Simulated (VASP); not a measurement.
# Lattice of Sn2Pt across functionals and dispersion corrections, part 2 of 3

How close do the usual functionals, with and without dispersion, come to the cell of Sn2Pt? The start is a cell from a database of measured crystal structures.

VASP 6.6.1, plane waves and PAW; the level of theory is named at each step.

Still holding for the runs below: The k-mesh is coarse for a metal.

So far. Step 2 (Relaxation with PBEsol): It ends with forces that vanish by symmetry and a pressure of 0.02 GPa. The volume lies +0.8 % from that of the database's start. The conventional cell has a = 6.457 Å.

## Step 3: Relaxation with LDA

This step: LDA; plane waves and PAW (Sn_d, Pt) (VASP 6.6.1).

LDA, the lowest rung, knows the local density alone.

Input file INCAR:

```
SYSTEM = Sn2Pt
PREC = Accurate
ENCUT = 520
EDIFF = 1E-06
NELM = 100
ISMEAR = -1
SIGMA = 0.05
LREAL = .FALSE.
ALGO = Normal
GGA = CA
NBANDS = 25
LASPH = .TRUE.
LORBIT = 11
LWAVE = .FALSE.
LCHARG = .FALSE.
KPAR = 2
IBRION = 2
NSW = 60
ISIF = 3
EDIFFG = -0.01
```

Input file POSCAR:

```
Sn2Pt
1.0
    0.0000000000      3.2195000000      3.2195000000
    3.2195000000      0.0000000000      3.2195000000
    3.2195000000      3.2195000000      0.0000000000
Sn Pt
2 1
Direct
    0.2500000000      0.2500000000      0.2500000000
    0.7500000000      0.7500000000      0.7500000000
    0.0000000000      0.0000000000      0.0000000000
```

Input file KPOINTS:

```
Automatic mesh
0
Gamma
6 6 6
0 0 0
```

The projector-augmented-wave data sets are Sn_d and Pt (PBE family, release 64).

Launch:

```bash
$ mpirun -np 2 vasp_std
```

Log:

```text
[banner, memory and clock lines left out]
running    2 mpi-ranks, on    1 nodes
 distrk:  each k-point on    1 cores,    2 groups
 distr:  one band on    1 cores,    1 groups

 POSCAR found type information on POSCAR SnPt
 POSCAR found :  2 types and       3 ions
 [... a notice as in an earlier step ...]

 LDA part: xc-table for (Slater(with rela. corr.)+CA(PZ))
 , standard interpolation
 POSCAR, INCAR and KPOINTS ok, starting setup
 FFT: planning ... GRIDC
 FFT: planning ... GRID_SOFT
 FFT: planning ... GRID
 WAVECAR not read
 entering main loop
       N       E                     dE             d eps       ncg     rms          rms(c)
DAV:   1     0.338748428995E+03    0.33875E+03   -0.19375E+04   816   0.227E+03
DAV:   2     0.195063236598E+02   -0.31924E+03   -0.31259E+03   800   0.518E+02
DAV:   3    -0.174506717576E+02   -0.36957E+02   -0.36433E+02   950   0.160E+02
DAV:   4    -0.185978933166E+02   -0.11472E+01   -0.11419E+01   947   0.307E+01
DAV:   5    -0.186344118310E+02   -0.36519E-01   -0.36516E-01  1131   0.526E+00    0.885E+00
DAV:   6    -0.181292552477E+02    0.50516E+00   -0.25314E+00   831   0.106E+01    0.354E+00
DAV:   7    -0.179925316082E+02    0.13672E+00   -0.33927E-01   982   0.551E+00    0.229E+00
DAV:   8    -0.179482863256E+02    0.44245E-01   -0.96907E-02   979   0.258E+00    0.349E-01
DAV:   9    -0.179472042979E+02    0.10820E-02   -0.50905E-03   955   0.800E-01    0.217E-01
DAV:  10    -0.179470092148E+02    0.19508E-03   -0.11928E-03  1063   0.423E-01    0.345E-02
DAV:  11    -0.179470141210E+02   -0.49062E-05   -0.76372E-05  1004   0.651E-02    0.128E-02
DAV:  12    -0.179470140872E+02    0.33736E-07   -0.15072E-05   985   0.399E-02    0.641E-03
DAV:  13    -0.179470142167E+02   -0.12950E-06   -0.64125E-07   581   0.724E-03
   1 F= -.17947014E+02 E0= -.17934738E+02  d E =-.179470E+02
 curvature:   0.00 expect dE= 0.000E+00 dE for cont linesearch  0.000E+00
 trial: gam= 0.00000 g(F)=  0.442E-48 g(S)=  0.101E-01 ort = 0.000E+00 (trialstep = 0.100E+01)
 search vector abs. value=  0.101E-01
 bond charge predicted
       N       E                     dE             d eps       ncg     rms          rms(c)
DAV:   1    -0.181759041695E+02   -0.22889E+00   -0.42065E+00   944   0.277E+01    0.285E+00
DAV:   2    -0.179895369081E+02    0.18637E+00   -0.66044E-01   873   0.851E+00    0.121E+00
DAV:   3    -0.179563963220E+02    0.33141E-01   -0.76848E-02  1034   0.345E+00    0.529E-01
DAV:   4    -0.179472560473E+02    0.91403E-02   -0.25651E-02  1069   0.214E+00    0.105E-01
DAV:   5    -0.179467216699E+02    0.53438E-03   -0.15179E-03   886   0.422E-01    0.521E-02
DAV:   6    -0.179466304770E+02    0.91193E-04   -0.13375E-04  1029   0.901E-02    0.175E-02
DAV:   7    -0.179466250784E+02    0.53986E-05   -0.12216E-05   891   0.372E-02    0.678E-03
DAV:   8    -0.179466240959E+02    0.98249E-06   -0.35687E-06   716   0.206E-02
   2 F= -.17946624E+02 E0= -.17933638E+02  d E =0.390121E-03
 trial-energy change:    0.000390  1 .order    0.000411   -0.010060    0.010882
 step:   0.4819(harm=  0.4804)  dis= 0.00000  next Energy=   -17.949440 (dE=-0.243E-02)
 bond charge predicted
       N       E                     dE             d eps       ncg     rms          rms(c)
DAV:   1    -0.180108013022E+02   -0.64176E-01   -0.11573E+00   944   0.151E+01    0.147E+00
DAV:   2    -0.179610746317E+02    0.49727E-01   -0.17316E-01   872   0.440E+00    0.662E-01
DAV:   3    -0.179521842219E+02    0.88904E-02   -0.21107E-02  1009   0.175E+00    0.294E-01
DAV:   4    -0.179496034916E+02    0.25807E-02   -0.73833E-03  1053   0.114E+00    0.576E-02
DAV:   5    -0.179494594081E+02    0.14408E-03   -0.44578E-04   919   0.242E-01    0.293E-02
DAV:   6    -0.179494389068E+02    0.20501E-04   -0.29232E-05  1054   0.428E-02    0.116E-02
DAV:   7    -0.179494372199E+02    0.16869E-05   -0.28466E-06   731   0.138E-02    0.267E-03
DAV:   8    -0.179494371313E+02    0.88578E-07   -0.40070E-07   418   0.617E-03
   3 F= -.17949437E+02 E0= -.17936701E+02  d E =-.242291E-02
 curvature:  -0.24 expect dE=-0.173E-06 dE for cont linesearch -0.173E-06
 trial: gam=-0.00839 g(F)=  0.540E-47 g(S)=  0.719E-06 ort = 0.851E-04 (trialstep = 0.896E+00)
 search vector abs. value=  0.151E-09
 reached required accuracy - stopping structural energy minimisation
```

Run time: 54 s. Hardware: 2 MPI ranks of AMD EPYC 7R43, shared host; peak memory 0.33 GiB.

OUTCAR, selected parts (step 3):

```text
The static configuration has the point symmetry O_h .

 Found     16 irreducible k-points:

   NELECT =      38.0000    total number of electrons

 E-fermi :   9.2944

 k-point     1 :       0.0000    0.0000    0.0000
  band No.  band energies     occupation
    ...
     13       3.9864      2.00000
     14       3.9864      2.00000
     15       5.6965      2.00000
     16       5.6965      2.00000
     17       6.3601      2.00000
     18      11.7731      0.00000
     19      11.7731      0.00000
     20      11.7731      0.00000
     21      12.0962      0.00000
     22      12.0962      0.00000
    ...

 k-point     2 :       0.1667    0.0000    0.0000
  band No.  band energies     occupation
    ...
     14       4.1245      2.00000
     15       5.6302      2.00000
     16       5.6302      2.00000
     17       7.1406      2.00000
     18       9.1238      1.93615
     19      10.5720      0.00000
     20      10.5720      0.00000
     21      12.0509      0.00000
     22      12.4236      0.00000
     23      12.4236      0.00000
    ...

  Total       -0.0038618     -0.0038618     -0.0038618     -0.0000000     -0.0000000     -0.0000000
  in kB       -0.0936956     -0.0936956     -0.0936956     -0.0000000     -0.0000000     -0.0000000
  external PRESSURE =      -0.0936956 kB  Pullay stress =       0.0000000 kB

  energy-cutoff  :      520.00
  volume of cell :       66.04
      direct lattice vectors                 reciprocal lattice vectors
     0.000000000  3.208107653  3.208107653    -0.155855119  0.155855119  0.155855119
     3.208107653  0.000000000  3.208107653     0.155855119 -0.155855119  0.155855119
     3.208107653  3.208107653 -0.000000000     0.155855119  0.155855119 -0.155855119

 POSITION                                       TOTAL-FORCE (eV/Angst)
 -----------------------------------------------------------------------------------
      1.60405      1.60405      1.60405         0.000000      0.000000      0.000000
      4.81216      4.81216      4.81216        -0.000000     -0.000000     -0.000000
      0.00000      0.00000      0.00000        -0.000000     -0.000000     -0.000000
 -----------------------------------------------------------------------------------
    total drift:                                0.000000      0.000000      0.000000

  FREE ENERGIE OF THE ION-ELECTRON SYSTEM (eV)
  ---------------------------------------------------
  free  energy   TOTEN  =       -17.9494371313 eV

  energy  without entropy=      -17.9239644540  energy(sigma->0) =      -17.93670079

 total charge
# of ion       s       p       d       tot
------------------------------------------
    1        1.174   1.094  10.046  12.314
    2        1.174   1.094  10.046  12.314
    3        0.696   0.609   8.146   9.452
--------------------------------------------------
tot          3.044   2.796  28.239  34.079

[... 8 parts as in an earlier step ...]

[... 5 further parts left out ...]
```

CONTCAR:

```
Sn2Pt
   1.00000000000000
     0.0000000000000000    3.2081076526113503    3.2081076526113503
     3.2081076526113503    0.0000000000000000    3.2081076526113503
     3.2081076526113503    3.2081076526113503   -0.0000000000000000
  Sn              Pt
     2     1
Direct
     0.2500000000000000    0.2500000000000000    0.2500000000000000
     0.7500000000000000    0.7500000000000000    0.7500000000000000
     0.0000000000000000    0.0000000000000000    0.0000000000000000
```

The PAW data sets were made with PBE, though LDA sets exist; this is a small mismatch.

The steps of the relaxation:

```tsv
step	energy less that of the first step (eV)	largest force (eV/Å)	pressure (GPa)	volume (Å³)
1	0.0000	0.0000	-1.10	66.74
2	0.0004	0.0000	1.21	65.28
3	-0.0024	0.0000	-0.01	66.04
```

```tsv
conventional cell, symmetrised	before	after	change
a (Å)	6.439	6.416	-0.4 %
b (Å)	6.439	6.416	-0.4 %
c (Å)	6.439	6.416	-0.4 %
volume (Å³/atom)	22.25	22.01	-1.1 %
```

The relaxed structure:

```xyz
3
Lattice="0.0000 3.2081 3.2081 3.2081 0.0000 3.2081 3.2081 3.2081 0.0000" Properties=species:S:1:pos:R:3 pbc="T T T"
Sn    1.6041    1.6041    1.6041
Sn    4.8122    4.8122    4.8122
Pt    0.0000    0.0000    0.0000
```

This step gave:

```
free energy (TOTEN)             : -17.95 eV
energy at zero smearing         : -17.94 eV
Fermi energy                    : 9.294 eV
pressure                        : -0.009370 GPa
SCF cycles over all ionic steps : 29
```

It ends at 22.01 Å³/atom, -1.1 % from the start, with -0.01 GPa left. The conventional cell has a = 6.416 Å.

## Step 4: Relaxation with PBE

This step: PBE; plane waves and PAW (Sn_d, Pt) (VASP 6.6.1).

PBE, the usual starting point, adds the gradient of the density.

Changes to INCAR since step 3:

```diff
@@ -9,3 +9,3 @@
 ALGO = Normal
-GGA = CA
+GGA = PE
 NBANDS = 25
```

POSCAR is that of step 3.

KPOINTS is that of step 3.

Launch:

```bash
$ mpirun -np 2 vasp_std
```

Log:

```text
[banner, memory and clock lines left out]
running    2 mpi-ranks, on    1 nodes
[...]
LDA part: xc-table for (Slater+PW92), standard interpolation
 POSCAR, INCAR and KPOINTS ok, starting setup
[...]
entering main loop
       N       E                     dE             d eps       ncg     rms          rms(c)
DAV:   1     0.341438321998E+03    0.34144E+03   -0.19427E+04   816   0.228E+03
DAV:   2     0.223751117389E+02   -0.31906E+03   -0.31239E+03   800   0.522E+02
DAV:   3    -0.142554220051E+02   -0.36631E+02   -0.36116E+02   942   0.159E+02
DAV:   4    -0.153901483659E+02   -0.11347E+01   -0.11293E+01   955   0.305E+01
[...]
DAV:  12    -0.150149863322E+02   -0.15636E-04   -0.36975E-05   856   0.586E-02    0.107E-02
DAV:  13    -0.150149873863E+02   -0.10541E-05   -0.46027E-06   703   0.111E-02    0.893E-04
DAV:  14    -0.150149873252E+02    0.61124E-07   -0.14540E-07   632   0.298E-03
   1 F= -.15014987E+02 E0= -.15002100E+02  d E =-.150150E+02
[...]
DAV:   9    -0.150267273784E+02   -0.44666E-05   -0.62593E-06   701   0.146E-02    0.298E-03
DAV:  10    -0.150267274323E+02   -0.53928E-07   -0.10876E-06   637   0.712E-03
   2 F= -.15026727E+02 E0= -.15019937E+02  d E =-.117401E-01
 trial-energy change:   -0.011740  1 .order   -0.020692   -0.256469    0.215085
 step:   0.5154(harm=  0.5439)  dis= 0.00000  next Energy=   -15.079858 (dE=-0.649E-01)
[...]
N       E                     dE             d eps       ncg     rms          rms(c)
DAV:   1    -0.163670709634E+02   -0.13403E+01   -0.23142E+01   928   0.604E+01    0.686E+00
DAV:   2    -0.153434705974E+02    0.10236E+01   -0.42192E+00   856   0.198E+01    0.300E+00
DAV:   3    -0.151325241542E+02    0.21095E+00   -0.48669E-01   976   0.797E+00    0.127E+00
DAV:   4    -0.150829933350E+02    0.49531E-01   -0.15642E-01  1040   0.506E+00    0.293E-01
[...]
DAV:   8    -0.150791602375E+02    0.60534E-04   -0.18513E-04   894   0.994E-02    0.270E-03
DAV:   9    -0.150791604290E+02   -0.19156E-06   -0.10924E-05   702   0.178E-02    0.415E-03
DAV:  10    -0.150791606821E+02   -0.25312E-06   -0.13970E-06   630   0.899E-03
   3 F= -.15079161E+02 E0= -.15069870E+02  d E =-.641734E-01
[...]
reached required accuracy - stopping structural energy minimisation
```

Run time: 68 s. Hardware: 2 MPI ranks; peak memory 0.38 GiB; 2 min of CPU time.

Parts of OUTCAR (step 4):

```text
  Total       -0.0126903     -0.0126903     -0.0126903     -0.0000000      0.0000000      0.0000000
  in kB       -0.2878215     -0.2878215     -0.2878215     -0.0000000      0.0000000      0.0000000
  external PRESSURE =      -0.2878215 kB  Pullay stress =       0.0000000 kB

 POSITION                                       TOTAL-FORCE (eV/Angst)
 -----------------------------------------------------------------------------------
      1.64051      1.64051      1.64051        -0.000000      0.000000      0.000000
      4.92154      4.92154      4.92154         0.000000      0.000000     -0.000000
      0.00000      0.00000      0.00000        -0.000000     -0.000000     -0.000000
 -----------------------------------------------------------------------------------
    total drift:                                0.000000      0.000000      0.000000

  FREE ENERGIE OF THE ION-ELECTRON SYSTEM (eV)
  ---------------------------------------------------
  free  energy   TOTEN  =       -15.0791606821 eV

  energy  without entropy=      -15.0605789426  energy(sigma->0) =      -15.06986981

[... 2 parts as in an earlier step ...]

[... 2 further parts left out ...]
[key lines of the parts left out:]
E-fermi :   8.6399
```

The steps of the relaxation:

```tsv
step	energy less that of the first step (eV)	largest force (eV/Å)	pressure (GPa)	volume (Å³)
1	0.0000	0.0000	5.54	66.74
2	-0.0117	0.0000	-4.16	74.44
3	-0.0642	0.0000	-0.03	70.64
```

```tsv
conventional cell, symmetrised	before	after	change
a (Å)	6.439	6.562	+1.9 %
b (Å)	6.439	6.562	+1.9 %
c (Å)	6.439	6.562	+1.9 %
volume (Å³/atom)	22.25	23.55	+5.8 %
```

The relaxed structure:

```xyz
3
Lattice="0.0000 3.2810 3.2810 3.2810 0.0000 3.2810 3.2810 3.2810 0.0000" Properties=species:S:1:pos:R:3 pbc="T T T"
Sn    1.6405    1.6405    1.6405
Sn    4.9215    4.9215    4.9215
Pt    0.0000    0.0000    0.0000
```

It ends at 23.55 Å³/atom, +5.8 % from the start, with -0.03 GPa left. The conventional cell has a = 6.562 Å.

## Step 5: Relaxation with r2SCAN

This step: r2SCAN; plane waves and PAW (Sn_d, Pt) (VASP 6.6.1).

r2SCAN adds the kinetic-energy density, costs more than a GGA and is run with LASPH.

Changes to INCAR since step 4:

```diff
@@ -9,5 +9,5 @@
 ALGO = Normal
-GGA = PE
+METAGGA = R2SCAN
+LASPH = .TRUE.
 NBANDS = 25
-LASPH = .TRUE.
 LORBIT = 11
```

POSCAR is that of step 4.

KPOINTS is that of step 4.

Launch:

```bash
$ mpirun -np 2 vasp_std
```

Log:

```text
[banner, memory and clock lines left out]
running    2 mpi-ranks, on    1 nodes
[...]
[... a notice as in an earlier step ...]

 LDA part: xc-table for (None), standard interpolation
 POSCAR, INCAR and KPOINTS ok, starting setup
[...]
entering main loop
       N       E                     dE             d eps       ncg     rms          rms(c)
DAV:   1     0.256538003695E+03    0.25654E+03   -0.19937E+04   816   0.234E+03
DAV:   2    -0.706211300113E+02   -0.32716E+03   -0.32026E+03   808   0.534E+02
DAV:   3    -0.108672596673E+03   -0.38051E+02   -0.37540E+02   942   0.164E+02
DAV:   4    -0.109866695742E+03   -0.11941E+01   -0.11882E+01   955   0.317E+01
[...]
DAV:  11    -0.102261272096E+03   -0.11641E-03   -0.23928E-04   985   0.143E-01    0.369E-02
DAV:  12    -0.102261265798E+03    0.62972E-05   -0.49583E-05   840   0.463E-02    0.903E-03
DAV:  13    -0.102261265567E+03    0.23105E-06   -0.98585E-06   853   0.240E-02
   1 F= -.10226127E+03 E0= -.10225071E+03  d E =-.102261E+03
[...]
2 F= -.10226221E+03 E0= -.10225023E+03  d E =-.945551E-03
 trial-energy change:   -0.000946  1 .order   -0.001360   -0.024495    0.021776
 step:   0.5160(harm=  0.5294)  dis= 0.00000  next Energy=  -102.267528 (dE=-0.626E-02)
[...]
N       E                     dE             d eps       ncg     rms          rms(c)
DAV:   1    -0.102386592135E+03   -0.12438E+00   -0.22656E+00   937   0.204E+01    0.209E+00
DAV:   2    -0.102289389654E+03    0.97202E-01   -0.32308E-01   888   0.591E+00    0.935E-01
DAV:   3    -0.102272774606E+03    0.16615E-01   -0.36865E-02  1016   0.243E+00    0.409E-01
DAV:   4    -0.102267797337E+03    0.49773E-02   -0.15129E-02  1068   0.168E+00    0.782E-02
DAV:   5    -0.102267623071E+03    0.17427E-03   -0.10363E-03   910   0.351E-01    0.474E-02
DAV:   6    -0.102267615103E+03    0.79671E-05   -0.81279E-05   924   0.685E-02    0.335E-02
DAV:   7    -0.102267613547E+03    0.15562E-05   -0.14533E-05  1045   0.411E-02    0.110E-02
DAV:   8    -0.102267615272E+03   -0.17247E-05   -0.41226E-06   791   0.152E-02    0.254E-03
DAV:   9    -0.102267615520E+03   -0.24801E-06   -0.38059E-07   416   0.624E-03
   3 F= -.10226762E+03 E0= -.10225604E+03  d E =-.634995E-02
[...]
reached required accuracy - stopping structural energy minimisation
```

Wall time 6.2 min (2 MPI ranks); peak memory 0.36 GiB; 11 min of CPU time.

From OUTCAR (step 5):

```text
  Total       -0.0066095     -0.0066095     -0.0066095      0.0000000      0.0000000      0.0000000
  in kB       -0.1558845     -0.1558845     -0.1558845      0.0000000      0.0000000      0.0000000
  external PRESSURE =      -0.1558845 kB  Pullay stress =       0.0000000 kB

 POSITION                                       TOTAL-FORCE (eV/Angst)
 -----------------------------------------------------------------------------------
      1.61927      1.61927      1.61927         0.000000     -0.000000     -0.000000
      4.85780      4.85780      4.85780         0.000000      0.000000      0.000000
      0.00000      0.00000      0.00000        -0.000000     -0.000000     -0.000000
 -----------------------------------------------------------------------------------
    total drift:                                0.000000      0.000000      0.000000

  FREE ENERGIE OF THE ION-ELECTRON SYSTEM (eV)
  ---------------------------------------------------
  free  energy   TOTEN  =      -102.2676155199 eV

  energy  without entropy=     -102.2444591206  energy(sigma->0) =     -102.25603732

[... 2 parts as in an earlier step ...]

[... 2 further parts left out ...]
[key lines of the parts left out:]
E-fermi :   9.1785
```

Relaxation path:

```tsv
step	energy less that of the first step (eV)	largest force (eV/Å)	pressure (GPa)	volume (Å³)
1	0.0000	0.0000	1.71	66.74
2	-0.0009	0.0000	-1.47	69.06
3	-0.0063	0.0000	-0.02	67.93
```

```tsv
conventional cell, symmetrised	before	after	change
a (Å)	6.439	6.477	+0.6 %
b (Å)	6.439	6.477	+0.6 %
c (Å)	6.439	6.477	+0.6 %
volume (Å³/atom)	22.25	22.64	+1.8 %
```

The relaxed structure:

```xyz
3
Lattice="0.0000 3.2385 3.2385 3.2385 0.0000 3.2385 3.2385 3.2385 0.0000" Properties=species:S:1:pos:R:3 pbc="T T T"
Sn    1.6193    1.6193    1.6193
Sn    4.8578    4.8578    4.8578
Pt    0.0000    0.0000    0.0000
```

It ends at 22.64 Å³/atom, +1.8 % from the start, with -0.02 GPa left. The conventional cell has a = 6.477 Å.

(Part 2 of 3 ends here.)

[Lines on the potential files, build, host, timing and source positions are cut from VASP's logs without a mark.]

[Logs are printed without paths, hosts, clocks, repeated set-up lines and the standing remarks that a program may print on its own settings, such as how far it seeks lower states.]

[Hosts, paths, dates, database ids (printed as entryN), source tags and the programs' standing remarks are cut or masked in the printed files.]

[A measured line is paired with the nearest computed mode of its activity, which favours agreement.]

[In band tables of VASP the shares of atoms and orbitals are scaled to a sum of 1 inside the atoms' spheres.]
